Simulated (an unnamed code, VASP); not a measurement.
# Zn (Zinc) in two plane-wave programs

Aim: how closely do two programs agree when they are given the same cell, functional and k mesh? The cell is taken from a series of runs on this material, whose earlier steps may have relaxed, scaled, displaced or heated it; both programs get it as it stands.

Main program and level: unnamed code; plane waves, with VASP 6.6.1 beside it; PBEsol.

## (1) The starting structure

Symmetry: P6_3/mmc, No. 194, hexagonal system. Conventional cell: a = 2.614 Å, b = 2.614 Å, c = 5.107 Å, α = 90.00°, β = 90.00°, γ = 120.00°. Nearest to Zn lie 6 Zn at 2.61 Å.

## (2) VASP: zone-centre phonons, PBEsol

Second derivatives magnify differences that forces hide, and they need a tight electronic threshold.

Lines of VASP's logs that name or quote its potential files are left out.

INCAR

```
SYSTEM = Zn
PREC = Accurate
ENCUT = 500
EDIFF = 1E-08
NELM = 120
ISMEAR = 1
SIGMA = 0.2
LREAL = .FALSE.
ALGO = Normal
GGA = PS
NBANDS = 18
LORBIT = 11
LWAVE = .FALSE.
LCHARG = .FALSE.
ISIF = 2
IBRION = 8
LASPH = .TRUE.
GGA_COMPAT = .FALSE.
KPAR = 2
```

POSCAR

```
Zn
1.0
    2.6142596833      0.0000000000      0.0000000000
   -1.3071298417      2.2640152978      0.0000000000
    0.0000000000      0.0000000000      5.1066358550
Zn
2
Direct
    0.3333333334      0.6666666668      0.2500000000
    0.6666666668      0.3333333334      0.7500000000
```

KPOINTS

```
Automatic mesh
0
Gamma
18 18 8
0 0 0
```

PAW data sets: Zn (PBE family, release 64).

Command:

```sh
$ mpirun -np 2 vasp_std
```

Numbers of over 12 decimals in the logs are rounded to 6 here.

The log of the run:

```text
[banner, memory and clock lines left out]
running    2 mpi-ranks, on    1 nodes
 distrk:  each k-point on    1 cores,    2 groups
 distr:  one band on    1 cores,    1 groups

 POSCAR found type information on POSCAR Zn
 POSCAR found :  1 types and       2 ions
|                                                                             |
|               ----> ADVICE to this user running VASP <----                  |
|                                                                             |
|     You enforced a specific xc type in the INCAR file but a different       |
|     [... a line on the potential file left out ...]
|     I HOPE YOU KNOW WHAT YOU ARE DOING!                                     |
|                                                                             |

 LDA part: xc-table for (Slater+PW92), standard interpolation
 POSCAR, INCAR and KPOINTS ok, starting setup
 FFT: planning ... GRIDC
 FFT: planning ... GRID_SOFT
 FFT: planning ... GRID
 WAVECAR not read
 entering main loop
       N       E                     dE             d eps       ncg     rms          rms(c)
DAV:   1     0.105363339100E+03    0.10536E+03   -0.12244E+04  6868   0.205E+03
DAV:   2     0.696171908491E+00   -0.10467E+03   -0.10177E+03  6710   0.293E+02
DAV:   3    -0.343308050349E+01   -0.41293E+01   -0.41142E+01  7588   0.667E+01
DAV:   4    -0.345497258715E+01   -0.21892E-01   -0.21885E-01  7356   0.492E+00
DAV:   5    -0.345500193421E+01   -0.29347E-04   -0.29347E-04  7206   0.161E-01    0.428E+00
DAV:   6    -0.317373280787E+01    0.28127E+00   -0.12351E+00  7190   0.239E+01    0.306E+00
DAV:   7    -0.316025222386E+01    0.13481E-01   -0.43134E-02  8504   0.365E+00    0.161E+00
DAV:   8    -0.315339630791E+01    0.68559E-02   -0.23599E-03  8836   0.714E-01    0.559E-02
DAV:   9    -0.315336086568E+01    0.35442E-04   -0.28415E-04  8878   0.232E-01    0.347E-02
DAV:  10    -0.315336536472E+01   -0.44990E-05   -0.23834E-05  6924   0.454E-02    0.285E-03
DAV:  11    -0.315336520429E+01    0.16044E-06   -0.56683E-07  7532   0.121E-02    0.221E-03
DAV:  12    -0.315336495316E+01    0.25113E-06   -0.16940E-08  5986   0.199E-03    0.405E-04
DAV:  13    -0.315336495412E+01   -0.96588E-09   -0.10514E-08  3724   0.196E-03
   1 F= -.31533650E+01 E0= -.31536136E+01  d E =0.745960E-03
 Linear response reoptimize wavefunctions to high precision
DAV:   1    -0.315336495431E+01   -0.18372E-09   -0.16878E-09  5072   0.349E-04
DAV:   2    -0.315336495433E+01   -0.16826E-10   -0.59138E-11  3604   0.816E-05
 Linear response DOF=           2
 Linear response progress:
  Degree of freedom:   1/  2
       N       E                     dE             d eps       ncg     rms          rms(c)
RMM:   1    -0.200372349593E+00   -0.20037E+00   -0.96201E-03 40251   0.173E+00
RMM:   2    -0.200275134505E+00    0.97215E-04   -0.59728E-04 44804   0.239E-01    0.512E-02
RMM:   3    -0.199812892799E+00    0.46224E-03   -0.35533E-05 52183   0.470E-02    0.291E-02
RMM:   4    -0.199315857659E+00    0.49704E-03   -0.36335E-05 50966   0.468E-02    0.235E-03
RMM:   5    -0.199321153431E+00   -0.52958E-05   -0.37218E-07 53708   0.408E-03    0.121E-03
RMM:   6    -0.199314058958E+00    0.70945E-05   -0.29130E-08 53568   0.121E-03    0.136E-04
RMM:   7    -0.199314982919E+00   -0.92396E-06   -0.22907E-09 53957   0.316E-04    0.349E-05
RMM:   8    -0.199314338190E+00    0.64473E-06   -0.32412E-10 54518   0.858E-05    0.585E-06
RMM:   9    -0.199314231304E+00    0.10689E-06    0.54845E-10 53859   0.393E-05    0.145E-06
RMM:  10    -0.199314260897E+00   -0.29593E-07   -0.37949E-09 44428   0.226E-05    0.211E-07
RMM:  11    -0.199314262846E+00   -0.19495E-08   -0.71223E-10 29798   0.188E-05    0.136E-07
 first order change of Fermi-energy  -0.11360E-04
 force on displaced ion       1 direction 1 :  -0.507   0.000   0.000
 Linear response progress:
  Degree of freedom:   2/  2
       N       E                     dE             d eps       ncg     rms          rms(c)
RMM:   1    -0.224833636578E+00   -0.22483E+00   -0.11307E-02 13398   0.196E+00
RMM:   2    -0.222655752689E+00    0.21779E-02   -0.12771E-03 13581   0.427E-01    0.447E-02
RMM:   3    -0.222571348186E+00    0.84405E-04   -0.38640E-05 16911   0.663E-02    0.262E-02
RMM:   4    -0.222461948102E+00    0.10940E-03   -0.44501E-05 17023   0.290E-02    0.438E-03
RMM:   5    -0.222444365805E+00    0.17582E-04   -0.12811E-05 17428   0.565E-03    0.127E-03
RMM:   6    -0.222441158348E+00    0.32075E-05   -0.36345E-06 17337   0.162E-03    0.280E-04
RMM:   7    -0.222440930727E+00    0.22762E-06   -0.72296E-07 16755   0.520E-04    0.801E-05
RMM:   8    -0.222440301673E+00    0.62905E-06   -0.34562E-07 16826   0.168E-04    0.335E-05
RMM:   9    -0.222439578119E+00    0.72355E-06   -0.17147E-07 17407   0.776E-05    0.360E-06
RMM:  10    -0.222439600072E+00   -0.21953E-07   -0.56858E-08 17037   0.305E-05    0.140E-06
RMM:  11    -0.222439594971E+00    0.51016E-08   -0.38002E-08 14245   0.207E-05    0.373E-07
 first order change of Fermi-energy   0.37898E-04
 force on displaced ion       1 direction 3 :  -0.000   0.000  -1.448
 Linear response finished
```

Parts of OUTCAR (step 2):

```text
ion  position               nearest neighbor table
   1  0.333  0.667  0.250-   2 2.97   2 2.97   2 2.97   2 2.97   2 2.97   2 2.97
   2  0.667  0.333  0.750-   1 2.97   1 2.97   1 2.97   1 2.97   1 2.97   1 2.97

  LATTYP: Found a hexagonal cell.
 ALAT       =     2.6142596833
 C/A-ratio  =     1.9533774275

 Subroutine GETGRP returns: Found 24 space group operations
 (whereof 12 operations were pure point group operations)

The static configuration has the point symmetry D_3d.
 The point group associated with its full space group is D_6h.

 Found    185 irreducible k-points:

   k-points           NKPTS =    185   k-points in BZ     NKDIM =    185   number of bands    NBANDS=     18

   dimension x,y,z NGX =    20 NGY =   20 NGZ =   40
   dimension x,y,z NGXF=    40 NGYF=   40 NGZF=   80

   ENCUT  =  500.0 eV  36.75 Ry    6.06 a.u.   4.77  4.77  9.31*2*pi/ulx,y,z

   NELECT =      24.0000    total number of electrons

 k-points in reciprocal lattice and weights: Automatic mesh
   0.00000000  0.00000000  0.00000000       0.000
   0.05555556  0.00000000  0.00000000       0.002
   0.11111111  0.00000000  0.00000000       0.002
   0.16666667  0.00000000  0.00000000       0.002
   0.22222222  0.00000000  0.00000000       0.002
   0.27777778  0.00000000  0.00000000       0.002
   0.33333333  0.00000000  0.00000000       0.002
   0.38888889  0.00000000  0.00000000       0.002
   0.44444444  0.00000000  0.00000000       0.002
[...]
0.33333333  0.27777778  0.50000000       0.005
   0.33333333  0.33333333  0.50000000       0.001

 average (electrostatic) potential at core
       1 -36.7485       2 -36.7485

  Total       -0.6269794     -0.6269794     -0.6886921      0.0000000      0.0000000      0.0000000
  in kB      -33.2353962    -33.2353962    -36.5067136      0.0000000      0.0000000      0.0000000
  external PRESSURE =     -34.3258353 kB  Pullay stress =       0.0000000 kB

  energy-cutoff  :      500.00
  volume of cell :       30.22
      direct lattice vectors                 reciprocal lattice vectors
     2.614259683  0.000000000  0.000000000     0.382517470  0.220846564  0.000000000
    -1.307129842  2.264015298  0.000000000     0.000000000  0.441693129  0.000000000
     0.000000000  0.000000000  5.106635855     0.000000000  0.000000000  0.195823636

 POSITION                                       TOTAL-FORCE (eV/Angst)
 -----------------------------------------------------------------------------------
     -0.00000      1.50934      1.27666         0.000000     -0.000000      0.000000
      1.30713      0.75467      3.82998        -0.000000      0.000000      0.000000
 -----------------------------------------------------------------------------------
    total drift:                               -0.000000     -0.000000     -0.000000

 Eigenvectors and eigenvalues of the dynamical matrix
 ----------------------------------------------------

   1 f  =    3.289596 THz    20.669144 2PiTHz  109.729128 cm-1    13.604672 meV
             X         Y         Z           dx          dy          dz
     -0.000000  1.509344  1.276659     0.000000    0.000000   -0.707107
      1.307130  0.754672  3.829977    -0.000000    0.000000    0.707107

   2 f  =    1.946580 THz    12.230720 2PiTHz   64.930904 cm-1     8.050402 meV
             X         Y         Z           dx          dy          dz
     -0.000000  1.509344  1.276659     0.608007   -0.361008    0.000000
      1.307130  0.754672  3.829977    -0.608007    0.361008    0.000000

   3 f  =    1.946580 THz    12.230720 2PiTHz   64.930904 cm-1     8.050402 meV
             X         Y         Z           dx          dy          dz
     -0.000000  1.509344  1.276659     0.361008    0.608007    0.000000
      1.307130  0.754672  3.829977    -0.361008   -0.608007    0.000000

   4 f  =    0.000000 THz     0.000000 2PiTHz    0.000000 cm-1     0.000000 meV
             X         Y         Z           dx          dy          dz
     -0.000000  1.509344  1.276659     0.692874   -0.141159   -0.000000
      1.307130  0.754672  3.829977     0.692874   -0.141159    0.000000

   5 f  =    0.000000 THz     0.000000 2PiTHz    0.000000 cm-1     0.000000 meV
             X         Y         Z           dx          dy          dz
     -0.000000  1.509344  1.276659    -0.000000   -0.000000    0.707107
      1.307130  0.754672  3.829977     0.000000    0.000000    0.707107

   6 f/i=    0.000000 THz     0.000000 2PiTHz    0.000001 cm-1     0.000000 meV
             X         Y         Z           dx          dy          dz
     -0.000000  1.509344  1.276659     0.141159    0.692874    0.000000
      1.307130  0.754672  3.829977     0.141159    0.692874    0.000000

 ELASTIC MODULI CONTR FROM IONIC RELAXATION (kBar)
 Direction    XX          YY          ZZ          XY          YZ          ZX
 --------------------------------------------------------------------------------
 XX          -2.8493      2.8493      0.0000      0.0000      0.0000      0.0000
 YY           2.8493     -2.8493     -0.0000      0.0000      0.0000      0.0000
 ZZ           0.0000     -0.0000     -0.0000     -0.0000      0.0000      0.0000
 XY           0.0000      0.0000     -0.0000     -2.8493      0.0000      0.0000
 YZ           0.0000      0.0000      0.0000      0.0000      0.0000      0.0000
 ZX           0.0000      0.0000      0.0000      0.0000      0.0000      0.0000
 --------------------------------------------------------------------------------
```

## (3) the unnamed code: zone-centre phonons, PBEsol

The unnamed code runs on its PAW soft_1 files.

The same cell, functional, mesh and smearing now go to the unnamed code, which takes its cutoff from its data sets.

input.yaml

```yaml
crystal:
  lattice:
    - [2.6142596833, 0.0, 0.0]
    - [-1.3071298417, 2.2640152978, 0.0]
    - [0.0, 0.0, 5.106635855]
  atoms:
    - { symbol: Zn, position: [0.3333333333, 0.6666666667, 0.25] }
    - { symbol: Zn, position: [0.6666666667, 0.3333333333, 0.75] }
kpoints:
  mp_grid: { grid: [18, 18, 8] }
hamiltonian:
  xc: pbesol
  pseudopotentials: { kind: paw, paw: { folder: soft_1 }, xc_functional: pbe }
scf:
  occupations: { method: methfessel_paxton, width: 0.2 }
output:
  eigenvalues: true
phonons:
  method: dfpt
```

Command:

```sh
$ dft run input.yaml --threads 4 --pin off --max-ram 10240MiB --backend cpu --events-out ev --progress --plain --runs-dir out
```

The log of the run:

```text
zone centre: on kpoints.mp_grid the ground state, and the responses unless they are solved on pairs of k-points, stand on 455 of the mesh's 2592 k-points, reduced under 4 symmetry operations, with k and −k counted as one. Each operation leaves every solved displacement unchanged or reverses it
Engine: dft, x86_64-unknown-linux-gnu
Pseudopotentials: kind: paw
Pseudopotential: Zn, paw, valence charge 12, recommended cutoff 420 eV (normal), soft_1/Zn.paw
Functional definition: PBEsol
  exchange = pbesol_x
  correlation = pbesol_c
Crystal: 2 atoms, lattice volume = 30.225 Å³
Basis set: ecut = 420 eV, 623 PW (Γ), exchange–correlation on 36×36×72 points (8 copies of the dense FFT grid, shifted against one another)
Bands: 16, of which v1, the nominal top of the filled ones, is band 12 counted from 1 (11 counted from 0)
Symmetry: 24 space group operations
k-points: 455 of 2592 (irreducible under 4 space group operations, time reversal used)
Non-local potential: Zn, projectors of the file, l = 0: 2, l = 1: 2, l = 2: 3, l = 3: 1
PAW form: soft (Blöchl's): semilocal exchange-correlation on the pseudo side does not see the compensation charge
PAW frozen core: Zn, regenerated for the run's functional, and the local potential with it (the file was generated under x = pbe(κ = 0.804, μ = 0.219515), c = pbe(β = 0.066725))
PAW one-centre angular grid: Zn, 590 points (default); XC on 64 Gauss nodes
Initial density: superposition of atomic densities (chi_scale 0.1, normalization cell)
Initial wavefunctions: pseudopotential atomic-orbital guess
Functional: x = pbesol(κ = 0.804, μ = 0.123457), c = pbesol(β = 0.046)
SCF iter   1: F=—  HF=-6562.072221 eV  |F-HF|=—  |Δ(HF+E_count)|=         —  Δρ=6.35e-2  dr2=9.31e-1  ethr=3.10e-3  ⟨swp⟩=5.7  Hψ=42583  notcnv=0
preconditioner: auto → none  [metal: Δε(μ)=0.091 eV  Ē_g=12.419 eV  σ=0.200 eV  W_gap=0.35  n_scr=4 (ndim 8)  ℏωp=33.1 eV  f_vac=0.000  D(μ)=0.27/eV (n_scr^D=2)  sad-step TF]
SCF iter   2: F=—  HF=-6561.844857 eV  |F-HF|=—  |Δ(HF+E_count)|=   2.27e-1  S|Δr|=    0.00e0  Δρ=2.35e-2  dr2=8.29e-2  ethr=3.10e-3  ⟨swp⟩=2.0  Hψ=17981  notcnv=0  defer=6
SCF iter   3: F=—  HF=-6561.796052 eV  |F-HF|=—  |Δ(HF+E_count)|=   4.88e-2  S|Δr|=    0.00e0  Δρ=1.04e-2  dr2=2.42e-2  ethr=3.45e-4  ⟨swp⟩=2.0  Hψ=16429  notcnv=0  defer=6
SCF iter   4: F=—  HF=-6561.793602 eV  |F-HF|=—  |Δ(HF+E_count)|=   2.45e-3  S|Δr|=    0.00e0  Δρ=4.90e-3  dr2=2.19e-3  ethr=1.01e-4  ⟨swp⟩=2.3  Hψ=11895  notcnv=0  defer=6
SCF iter   5: F=—  HF=-6561.794435 eV  |F-HF|=—  |Δ(HF+E_count)|=   8.33e-4  S|Δr|=    0.00e0  Δρ=6.09e-4  dr2=3.73e-5  ethr=9.12e-6  ⟨swp⟩=2.0  Hψ=12525  notcnv=0  defer=6
SCF iter   6: F=—  HF=-6561.794444 eV  |F-HF|=—  |Δ(HF+E_count)|=   9.25e-6  S|Δr|=    0.00e0  Δρ=7.07e-5  dr2=5.40e-7  ethr=1.56e-7  ⟨swp⟩=2.0  Hψ=12687  notcnv=0  defer=6
SCF iter   7: F=—  HF=-6561.794444 eV  |F-HF|=—  |Δ(HF+E_count)|=   2.09e-7  S|Δr|=    0.00e0  Δρ=3.34e-6  dr2=1.44e-9  ethr=2.25e-9  ⟨swp⟩=2.0  Hψ=12402  notcnv=0  defer=6
SCF iter   8: F=-6561.794444 eV  HF=-6561.794444 eV  |F-HF|=1.82e-12  |Δ(HF+E_count)|=  2.36e-10  S|Δr|=    0.00e0  Δρ=1.71e-7  dr2=2.74e-12  ethr=1.00e-12  ⟨swp⟩=5.4  Hψ=43387  notcnv=0
SCF 1 converged in 8 iterations: F = -6561.794444 eV  dr2 = 2.74e-12
  greatest PAW one-centre occupation: 0.981 electrons in one spin orbital (limit 2), on the Zn atom at site 1 (counted from 0), in its partial waves of l = 2
DFPT response loops at Γ: preconditioner auto → Kerker (q_TF=auto, 2.625 Å⁻¹) (partly filled bands, converged f_vac=0.000); β = 1.00, the filter's whole step (`scf.mixing.beta` (0.50) is not read by the response loops under this deck's `scf.mixing.preconditioner`; to damp them name `kerker` or `kerker_dos`, under which they read `scf.mixing.beta`, and type it under 1.00, their step now; both keys bind the ground state too); Broyden in place of MSR1
SCF converged after 8 iterations
Stability not checked: this state was not tested for a lower state beside it, because cold or Methfessel-Paxton smearing, or corrected tetrahedra, fill the levels in a way that the test cannot read (fill_not_monotonic; see scf.lower_state_search)
Free energy (F): -6561.794444 eV
Harris-Foulkes:  -6561.794444 eV  (|F-HF|=1.82e-12)
Internal energy: -6561.795196 eV  (E = F + TS)
E sigma→0 (E₀):  -6561.794632 eV
Entropy (-TS):   0.000752 eV (0.376 meV/atom)
Fermi energy:    10.847375 eV
--- Per-component energies (eV) ---
  E_band       = 93.526189
  E_kinetic    = 295.361937
  E_local      = -3524.858173  (includes V_loc(G=0)·N_el)
  E_nonlocal   = 1635.429651
  E_hartree    = 1311.734892
  E_xc         = -156.229182
  E_vxc        = -103.647529  (∫ρ·V_xc dr)
  E_paw        = -3715.663871  (= ΣΔE_a)
  E_vpaw       = -832.228928  (= ΣTr[D̂ρ^β])
  E_aug_tail   = -0.000521  (compensation charges beyond the density's cutoff)
  E_ewald      = -2409.164641
  E_core_change = 1.594712  (= ΣΔE_core)
  E_smearing   = 0.000752  (= −TS)
  E_closure    = -0.000000  (closes the sum)
  Σ components = -6561.794444   (vs F -6561.794444, Δ=0.00e0)
--- Band table (eV; the first three rows and the last of 455) ---
  k-point 0: bands = [... 8 lower, 3.6787, 3.8424, 3.8424, 7.0125, 7.3235, 22.8335, 26.6688, 29.3750]
  k-point 1: bands = [... 8 lower, 3.6866, 3.8375, 3.8375, 5.7706, 8.7647, 21.4363, 28.1776, 29.4624]
  k-point 2: bands = [... 8 lower, 3.7081, 3.8231, 3.8231, 4.6172, 10.5308, 19.1289, 29.7174, 29.7174]
  k-point 454: bands = [... 8 lower, 3.8819, 3.8819, 8.2609, 8.2609, 15.1106, 15.1106, 16.7108, 16.7108]
--- Phonons (Γ-DFPT): 2 representative perturbations + reference, on 455 of 2592 k-points (Σ response iterations 7) ---
  k mesh reduced under 4 symmetry operations, with k and −k counted as one. Each operation leaves every solved displacement unchanged or reverses it
  ASR residual: 7.330e-6 → 0.000e0 eV/Å²; symmetrization residual: 1.612e-10 eV/Å²
  ASR residual per site (eV/Å²): 7.33e-6 7.33e-6
  Γ frequencies (cm⁻¹): 0.00 0.00 0.00 62.78 62.78 109.77
  non-analytic LO–TO correction: not included (Born effective charges unavailable; polar crystals: no LO–TO splitting at Γ)
```

It took 13 s on 4 threads of AMD EPYC 7B13 (Zen 3), shared host; peak memory 1.1 GiB.

The column dr2 measures how far the density is from self-consistency, as an energy; F and HF (Harris–Foulkes) agree once it is small.

## (4) Differences

Known differences besides the potentials themselves: the cutoff is 420 eV in the unnamed code and 500 eV in VASP; the unnamed code makes its cores anew for this functional, VASP keeps those of its PBE data sets. Total energies have different zeros and are not compared.

The two programs side by side:

```
                  quantity  unnamed  VASP  difference
optical mode 1 to 2 (cm⁻¹)    62.8   64.9     -3.31 %
     optical mode 3 (cm⁻¹)   109.8  109.7     +0.04 %
```

Modes are paired by rising frequency, not by their patterns, so a pair may set unlike modes beside each other; they are those without the splitting of longitudinal modes.

## (5) Results

| Item | Value |
| --- | --- |
| r.m.s. difference of the optical zone-centre modes, each program's sorted by frequency (zone-centre phonons, PBEsol) | 1.8 cm⁻¹ |
| difference in optical mode 1 to 2 (zone-centre phonons, PBEsol) | -3.3 % |

What this shows: The r.m.s. difference of the optical zone-centre modes, each program's sorted by frequency is 1.8 cm⁻¹ (zone-centre phonons, PBEsol). Among the rows given in per cent, the largest difference of the zone-centre phonons, PBEsol pair is in optical mode 1 to 2, -3.3 %. Such differences can come from data sets, numerical settings and the points named under the comparisons, not from the functional's error against experiment.

[Lines on the potential files, build, host, timing and source positions are cut from VASP's logs without a mark.]

[Logs are printed without paths, hosts, clocks, repeated set-up lines and the standing remarks that a program may print on its own settings, such as how far it seeks lower states.]

[Hosts, paths, dates, database ids (printed as entryN), source tags and the programs' standing remarks are cut or masked in the printed files.]

[VASP runs that did not converge can be left out without a line of their own.]
